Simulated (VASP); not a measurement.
# Cu3Sn: the relaxed cell at several levels, part 3 of 4

How close do the usual functionals, with and without dispersion, come to the cell of Cu3Sn? The start is a cell from a database of measured crystal structures.

VASP 6.6.1, plane waves and PAW; the level of theory is named at each step.

Still holding for the runs below: The k-mesh is coarse for a metal.

So far. Step 3 (Relaxation with PBEsol): It ends at 13.84 Å³/atom, -1.5 % from the start, with 0.02 GPa left. The conventional cell has a = 4.270, b = 5.459 and c = 4.751 Å. Step 4 (Relaxation with r2SCAN): It ends at 14.06 Å³/atom, under 0.05 % from the start, with -0.05 GPa left. The conventional cell has a = 4.290, b = 5.494 and c = 4.772 Å.

## (5) Relaxation with r2SCAN + rVV10

This step: r2SCAN with rVV10; plane waves and PAW (Cu, Sn_d) (VASP 6.6.1).

LUSE_VDW switches on a nonlocal correlation term for dispersion.

INCAR reads:

```
SYSTEM = Cu3Sn
PREC = Accurate
ENCUT = 520
EDIFF = 1E-06
NELM = 100
ISMEAR = -1
SIGMA = 0.05
LREAL = .FALSE.
ALGO = Normal
METAGGA = R2SCAN
LUSE_VDW = .TRUE.
IVDW_NL = 2
BPARAM = 11.95
CPARAM = 0.0093
LASPH = .TRUE.
NBANDS = 58
LORBIT = 11
LWAVE = .FALSE.
LCHARG = .FALSE.
KPAR = 8
IBRION = 2
NSW = 60
ISIF = 3
EDIFFG = -0.01
```

POSCAR reads:

```
Cu3Sn
1.0
    4.3200000000      0.0000000000      0.0000000000
    0.0000000000      5.4900000000      0.0000000000
    0.0000000000      0.0000000000      4.7400000000
Cu Sn
6 2
Direct
    0.5000000000      0.0000000000      0.3330000000
    0.0000000000      0.5000000000      0.6670000000
    0.0000000000      0.2500000000      0.1670000000
    0.0000000000      0.7500000000      0.1670000000
    0.5000000000      0.7500000000      0.8330000000
    0.5000000000      0.2500000000      0.8330000000
    0.0000000000      0.0000000000      0.6670000000
    0.5000000000      0.5000000000      0.3330000000
```

KPOINTS reads:

```
Automatic mesh
0
Gamma
6 5 6
0 0 0
```

Potentials, in the order of the species: Cu and Sn_d (PBE family, release 64).

The run is started by

```bash
$ mpirun -np 8 vasp_std
```

The program printed:

```text
[banner, memory and clock lines left out]
running    8 mpi-ranks, on    1 nodes
[...]
[... a notice as in an earlier step ...]

|                                                                             |
|               ----> ADVICE to this user running VASP <----                  |
|                                                                             |
|     You have switched on vdW-DFT.                                           |
|     This routine was written and supplied by Jiri Klimes. We recommend      |
|     that you carefully read and cite the following publications:            |
|       J. Klimes, D.R. Bowler, A. Michelides                                 |
|          J. Phys.: Cond Matt. 22 022201 (2010)                              |
|       J. Klimes, D.R. Bowler, A. Michelides                                 |
|          Phys. Rev. B. 83, 195131 (2011)                                    |
|     and references therein.                                                 |
[...]
2 F= -.11182448E+03 E0= -.11181700E+03  d E =-.486747E-01
   3 F= -.11183220E+03 E0= -.11182471E+03  d E =-.563862E-01
   4 F= -.11185100E+03 E0= -.11184329E+03  d E =-.188074E-01
   5 F= -.11185132E+03 E0= -.11184357E+03  d E =-.191198E-01
   6 F= -.11186372E+03 E0= -.11185598E+03  d E =-.124039E-01
   7 F= -.11187311E+03 E0= -.11186570E+03  d E =-.217946E-01
   8 F= -.11187833E+03 E0= -.11187192E+03  d E =-.521876E-02
   9 F= -.11187833E+03 E0= -.11187190E+03  d E =-.522005E-02
  10 F= -.11187898E+03 E0= -.11187305E+03  d E =-.644445E-03
  11 F= -.11187944E+03 E0= -.11187335E+03  d E =-.111058E-02
  12 F= -.11187944E+03 E0= -.11187334E+03  d E =-.111062E-02
  13 F= -.11187944E+03 E0= -.11187334E+03  d E =-.111110E-02
  14 F= -.11187976E+03 E0= -.11187373E+03  d E =-.317247E-03
  15 F= -.11187979E+03 E0= -.11187378E+03  d E =-.350255E-03
  16 F= -.11187984E+03 E0= -.11187387E+03  d E =-.512441E-04
  17 F= -.11187986E+03 E0= -.11187387E+03  d E =-.649305E-04
  18 F= -.11187986E+03 E0= -.11187388E+03  d E =-.648938E-04
  19 F= -.11187996E+03 E0= -.11187399E+03  d E =-.106380E-03
 trial-energy change:   -0.000106  1 .order   -0.000101   -0.000152   -0.000049
 step:   1.6618(harm=  1.8456)  dis= 0.00286  next Energy=  -111.879972 (dE=-0.115E-03)
 reached required accuracy - stopping structural energy minimisation
```

The job ended after 21 min (8 MPI ranks of Intel Xeon 6975P-C (Granite Rapids), shared host; peak memory 4.7 GiB; 2.7 h of CPU time).

OUTCAR, selected parts (step 5):

```text
  Total        0.0146391      0.0584143      0.0075690      0.0000000      0.0000000      0.0000000
  in kB        0.2111626      0.8426031      0.1091794      0.0000000      0.0000000      0.0000000
  external PRESSURE =       0.3876484 kB  Pullay stress =       0.0000000 kB

 POSITION                                       TOTAL-FORCE (eV/Angst)
 -----------------------------------------------------------------------------------
      2.13847      0.00000      1.43440         0.000000      0.000000      0.005023
      0.00000      2.73372      3.31555         0.000000      0.000000     -0.005023
      0.00000      1.35390      0.74473         0.000000     -0.001206     -0.002168
      0.00000      4.11355      0.74473         0.000000      0.001206     -0.002168
      2.13847      4.08762      4.00522        -0.000000     -0.001206      0.002168
      2.13847      1.37982      4.00522        -0.000000      0.001206      0.002168
      0.00000      0.00000      3.13563         0.000000      0.000000     -0.006275
      2.13847      2.73372      1.61432         0.000000      0.000000      0.006275
 -----------------------------------------------------------------------------------
    total drift:                                0.000000      0.000000     -0.000000

  FREE ENERGIE OF THE ION-ELECTRON SYSTEM (eV)
  ---------------------------------------------------
  free  energy   TOTEN  =      -111.8799634307 eV

  energy  without entropy=     -111.8680083740  energy(sigma->0) =     -111.87398590

[... 2 parts as in an earlier step ...]

[... 2 further parts left out ...]
[key lines of the parts left out:]
E-fermi :   9.3432
```

The steps of the relaxation:

```
step  energy less that of the first step (eV)  largest force (eV/Å)  pressure (GPa)  volume (Å³)
   1                                   0.0000                0.5073           -1.19       112.42
   2                                  -0.0487                0.3827            0.38       110.73
   3                                  -0.0564                0.2876            1.49       109.80
   4                                  -0.0752                0.2387           -0.29       111.27
   5                                  -0.0755                0.2530           -0.57       111.47
   6                                  -0.0879                0.1899           -0.30       111.27
   7                                  -0.0973                0.0564            0.35       110.81
   8                                  -0.1025                0.0318           -0.44       111.47
   9                                  -0.1025                0.0284           -0.37       111.45
  10                                  -0.1032                0.0253            0.61       110.76
  11                                  -0.1036                0.0233            0.16       111.02
  12                                  -0.1036                0.0245            0.06       111.04
  13                                  -0.1036                0.0226            0.06       111.03
  14                                  -0.1039                0.0173           -0.05       111.14
  15                                  -0.1040                0.0162           -0.12       111.16
  16                                  -0.1040                0.0124            0.12       111.01
  17                                  -0.1040                0.0143            0.05       111.08
  18                                  -0.1040                0.0133            0.09       111.04
  19                                  -0.1042                0.0063            0.04       111.07
```

| conventional cell, symmetrised | before | after | change |
| --- | --- | --- | --- |
| a (Å) | 4.320 | 4.277 | -1.0 % |
| b (Å) | 5.490 | 5.467 | -0.4 % |
| c (Å) | 4.740 | 4.750 | +0.2 % |
| volume (Å³/atom) | 14.05 | 13.88 | -1.2 % |

The atoms that moved most (Å, as changes of fractional coordinates times the final cell):

```csv
atom,dx,dy,dz,length
Cu1,0.000,0.000,-0.147,0.147
Cu2,0.000,0.000,0.147,0.147
Cu6,0.000,0.013,0.049,0.050
Cu5,0.000,-0.013,0.049,0.050
Cu3,0.000,-0.013,-0.049,0.050
Cu4,0.000,0.013,-0.049,0.050
Sn7,0.000,0.000,-0.033,0.033
Sn8,0.000,0.000,0.033,0.033
```

The relaxed structure:

```cif
data_structure
_symmetry_space_group_name_H-M 'P 1'
_symmetry_Int_Tables_number 1
_cell_length_a 4.2769
_cell_length_b 5.4674
_cell_length_c 4.7499
_cell_angle_alpha 90.000
_cell_angle_beta 90.000
_cell_angle_gamma 90.000
_cell_volume 111.07
loop_
_atom_site_label
_atom_site_type_symbol
_atom_site_fract_x
_atom_site_fract_y
_atom_site_fract_z
_atom_site_occupancy
Cu1 Cu 0.50000 0.00000 0.30198 1
Cu2 Cu 0.00000 0.50000 0.69802 1
Cu3 Cu 0.00000 0.24763 0.15679 1
Cu4 Cu 0.00000 0.75237 0.15679 1
Cu5 Cu 0.50000 0.74763 0.84321 1
Cu6 Cu 0.50000 0.25237 0.84321 1
Sn7 Sn 0.00000 0.00000 0.66014 1
Sn8 Sn 0.50000 0.50000 0.33986 1
```

It ends at 13.88 Å³/atom, -1.2 % from the start, with 0.04 GPa left. The conventional cell has a = 4.277, b = 5.467 and c = 4.750 Å. Against plain r2SCAN, the dispersion term moves a by -0.3 %, b by -0.5 % and c by -0.5 %.

## (6) Relaxation with optB86b-vdW

This step: optB86b-vdW; plane waves and PAW (Cu, Sn_d) (VASP 6.6.1).

optB86b-vdW pairs nonlocal correlation with a less repulsive exchange of B86b form.

INCAR: that of step 5 with these lines changed.

```diff
@@ -9,7 +9,7 @@
 ALGO = Normal
-METAGGA = R2SCAN
+GGA = MK
+AGGAC = 0
 LUSE_VDW = .TRUE.
-IVDW_NL = 2
-BPARAM = 11.95
-CPARAM = 0.0093
+PARAM1 = 0.1234
+PARAM2 = 1
 LASPH = .TRUE.
```

POSCAR is that of step 5.

KPOINTS is that of step 5.

The run is started by

```bash
$ mpirun -np 8 vasp_std
```

The program printed:

```text
[banner, memory and clock lines left out]
running    8 mpi-ranks, on    1 nodes
[...]
[... a notice as in an earlier step ...]

 [... a notice as in an earlier step ...]

 [... a notice as in an earlier step ...]

 LDA part: xc-table for (Slater+PW92), standard interpolation
 POSCAR, INCAR and KPOINTS ok, starting setup
[...]
entering main loop
       N       E                     dE             d eps       ncg     rms          rms(c)
DAV:   1     0.101028783345E+04    0.10103E+04   -0.40397E+04  5616   0.290E+03
DAV:   2     0.168776400475E+03   -0.84151E+03   -0.81300E+03  5568   0.639E+02
DAV:   3    -0.311329728652E+01   -0.17189E+03   -0.16394E+03  5578   0.276E+02
DAV:   4    -0.123413995941E+02   -0.92281E+01   -0.90758E+01  6482   0.829E+01
[...]
DAV:  16    -0.687686147993E+01    0.29929E-05   -0.31710E-06  4246   0.223E-02    0.783E-03
DAV:  17    -0.687685991288E+01    0.15671E-05   -0.31445E-06  4496   0.242E-02    0.217E-03
DAV:  18    -0.687685997861E+01   -0.65729E-07   -0.16968E-06  3860   0.108E-02
   1 F= -.68768600E+01 E0= -.68695712E+01  d E =-.687686E+01
[... from here on, the cycles between the ionic steps are left out ...]
   2 F= -.69217571E+01 E0= -.69140586E+01  d E =-.448971E-01
   3 F= -.69231809E+01 E0= -.69153213E+01  d E =-.463209E-01
   4 F= -.69492083E+01 E0= -.69412154E+01  d E =-.260274E-01
   5 F= -.69506930E+01 E0= -.69426543E+01  d E =-.275121E-01
   6 F= -.69631996E+01 E0= -.69554357E+01  d E =-.125066E-01
   7 F= -.69781624E+01 E0= -.69709303E+01  d E =-.274694E-01
   8 F= -.69814018E+01 E0= -.69740793E+01  d E =-.323943E-02
   9 F= -.69830502E+01 E0= -.69758032E+01  d E =-.488784E-02
  10 F= -.69852472E+01 E0= -.69783081E+01  d E =-.219700E-02
  11 F= -.69852664E+01 E0= -.69783382E+01  d E =-.221617E-02
  12 F= -.69852859E+01 E0= -.69783794E+01  d E =-.223567E-02
  13 F= -.69852858E+01 E0= -.69783885E+01  d E =-.223560E-02
  14 F= -.69854253E+01 E0= -.69784979E+01  d E =-.139512E-03
  15 F= -.69855135E+01 E0= -.69784962E+01  d E =-.227678E-03
  16 F= -.69855213E+01 E0= -.69785317E+01  d E =-.235542E-03
  17 F= -.69854770E+01 E0= -.69784583E+01  d E =0.443165E-04
  18 F= -.69855523E+01 E0= -.69785526E+01  d E =-.309269E-04
[...]
reached required accuracy - stopping structural energy minimisation
```

Wall time 15 min (8 MPI ranks); peak memory 5.3 GiB.

OUTCAR, selected parts (step 6):

```text
  Total       -0.0217087      0.0031356     -0.0711504      0.0000000      0.0000000      0.0000000
  in kB       -0.3053522      0.0441053     -1.0007934      0.0000000      0.0000000      0.0000000
  external PRESSURE =      -0.4206801 kB  Pullay stress =       0.0000000 kB

 POSITION                                       TOTAL-FORCE (eV/Angst)
 -----------------------------------------------------------------------------------
      2.15036      0.00000      1.44011         0.000000     -0.000000     -0.004723
      0.00000      2.75306      3.37002         0.000000     -0.000000      0.004723
      0.00000      1.36565      0.75060        -0.000000     -0.001460     -0.003032
      0.00000      4.14047      0.75060        -0.000000      0.001460     -0.003032
      2.15036      4.11871      4.05953         0.000000     -0.001460      0.003032
      2.15036      1.38741      4.05953         0.000000      0.001460      0.003032
      0.00000      0.00000      3.16472         0.000000     -0.000000     -0.004966
      2.15036      2.75306      1.64541         0.000000     -0.000000      0.004966
 -----------------------------------------------------------------------------------
    total drift:                                0.000000     -0.000000      0.000000

  FREE ENERGIE OF THE ION-ELECTRON SYSTEM (eV)
  ---------------------------------------------------
  free  energy   TOTEN  =        -6.9855522617 eV

  energy  without entropy=       -6.9715530018  energy(sigma->0) =       -6.97855263

[... 2 parts as in an earlier step ...]

[... 2 further parts left out ...]
[key lines of the parts left out:]
E-fermi :   9.0257
```

It ends at 14.24 Å³/atom, +1.3 % from the start, with -0.04 GPa left. The conventional cell has a = 4.301, b = 5.506 and c = 4.810 Å.

## (7) Relaxation with SCAN

This step: SCAN; plane waves and PAW (Cu, Sn_d) (VASP 6.6.1).

SCAN adds the kinetic-energy density; it is numerically more delicate than r2SCAN.

INCAR: that of step 6 with these lines changed.

```diff
@@ -9,7 +9,3 @@
 ALGO = Normal
-GGA = MK
-AGGAC = 0
-LUSE_VDW = .TRUE.
-PARAM1 = 0.1234
-PARAM2 = 1
+METAGGA = SCAN
 LASPH = .TRUE.
```

POSCAR is that of step 6.

KPOINTS is that of step 6.

The run is started by

```bash
$ mpirun -np 8 vasp_std
```

The program printed:

```text
[... set-up lines as in an earlier step ...]
 entering main loop
       N       E                     dE             d eps       ncg     rms          rms(c)
DAV:   1     0.873160275314E+03    0.87316E+03   -0.41472E+04  5616   0.297E+03
DAV:   2     0.731869573025E+01   -0.86584E+03   -0.83660E+03  5568   0.653E+02
DAV:   3    -0.171676932762E+03   -0.17900E+03   -0.17079E+03  5590   0.286E+02
DAV:   4    -0.181411012329E+03   -0.97341E+01   -0.95738E+01  6462   0.865E+01
[...]
DAV:  26    -0.162405803638E+03   -0.84701E-05   -0.40611E-08  2928   0.251E-03    0.334E-04
DAV:  27    -0.162405800743E+03    0.28950E-05   -0.19435E-08  2926   0.181E-03    0.258E-04
DAV:  28    -0.162405801438E+03   -0.69507E-06   -0.88646E-09  2916   0.988E-04
   1 F= -.16240580E+03 E0= -.16239828E+03  d E =-.162406E+03
[... from here on, the cycles between the ionic steps are left out ...]
   2 F= -.16244649E+03 E0= -.16243881E+03  d E =-.406901E-01
   3 F= -.16243490E+03 E0= -.16242723E+03  d E =-.290984E-01
   5 F= -.16245769E+03 E0= -.16245002E+03  d E =-.518858E-01
   7 F= -.16246862E+03 E0= -.16246082E+03  d E =-.109312E-01
   9 F= -.16247803E+03 E0= -.16247017E+03  d E =-.937077E-02
  11 F= -.16248253E+03 E0= -.16247469E+03  d E =-.457757E-02
  13 F= -.16248742E+03 E0= -.16247969E+03  d E =-.946743E-02
  15 F= -.16249151E+03 E0= -.16248398E+03  d E =-.200339E-02
  17 F= -.16249182E+03 E0= -.16248439E+03  d E =-.231816E-02
  19 F= -.16249565E+03 E0= -.16248859E+03  d E =-.614360E-02
  21 F= -.16249719E+03 E0= -.16249038E+03  d E =-.768336E-02
  23 F= -.16249962E+03 E0= -.16249299E+03  d E =-.230829E-02
  25 F= -.16250073E+03 E0= -.16249420E+03  d E =-.109672E-02
  27 F= -.16250137E+03 E0= -.16249499E+03  d E =-.174271E-02
  28 F= -.16250137E+03 E0= -.16249499E+03  d E =-.174175E-02
  29 F= -.16250148E+03 E0= -.16249508E+03  d E =-.105016E-03
 trial-energy change:   -0.000105  1 .order   -0.000070   -0.000085   -0.000054
 step:   2.1272(harm=  2.1272)  dis= 0.00217  next Energy=  -162.501489 (dE=-0.117E-03)
 reached required accuracy - stopping structural energy minimisation
```

It took 21 min on 8 MPI ranks; peak memory 3.4 GiB.

Parts of OUTCAR (step 7):

```text
  Total        0.0197257      0.0534900     -0.0524976      0.0000000      0.0000000      0.0000000
  in kB        0.2858661      0.7751796     -0.7607981      0.0000000      0.0000000      0.0000000
  external PRESSURE =       0.1000825 kB  Pullay stress =       0.0000000 kB

 POSITION                                       TOTAL-FORCE (eV/Angst)
 -----------------------------------------------------------------------------------
      2.13194      5.49022      1.41155         0.000000      0.000000     -0.006485
      0.00000      2.74511      3.31110         0.000000      0.000000      0.006485
      0.00000      1.36965      0.75278        -0.000000     -0.001445      0.008141
      0.00000      4.12057      0.75278        -0.000000      0.001445      0.008141
      2.13194      4.11476      3.96986         0.000000     -0.001445     -0.008141
      2.13194      1.37546      3.96986         0.000000      0.001445     -0.008141
      0.00000      5.49022      3.12267         0.000000      0.000000      0.006200
      2.13194      2.74511      1.59998         0.000000      0.000000     -0.006200
 -----------------------------------------------------------------------------------
    total drift:                                0.000000      0.000000      0.000000

  FREE ENERGIE OF THE ION-ELECTRON SYSTEM (eV)
  ---------------------------------------------------
  free  energy   TOTEN  =      -162.5014767282 eV

  energy  without entropy=     -162.4886800714  energy(sigma->0) =     -162.49507840

[... 2 parts as in an earlier step ...]

[... 2 further parts left out ...]
[key lines of the parts left out:]
E-fermi :   9.2681
```

It ends at 13.82 Å³/atom, -1.7 % from the start, with 0.01 GPa left. The conventional cell has a = 4.264, b = 5.490 and c = 4.723 Å.

(Continued in part 4 of 4.)

[Lines on the potential files, build, host, timing and source positions are cut from VASP's logs without a mark.]

[Logs are printed without paths, hosts, clocks, repeated set-up lines and the standing remarks that a program may print on its own settings, such as how far it seeks lower states.]

[Hosts, paths, dates, database ids (printed as entryN), source tags and the programs' standing remarks are cut or masked in the printed files.]

[A measured line is paired with the nearest computed mode of its activity, which favours agreement.]

[In band tables of VASP the shares of atoms and orbitals are scaled to a sum of 1 inside the atoms' spheres.]
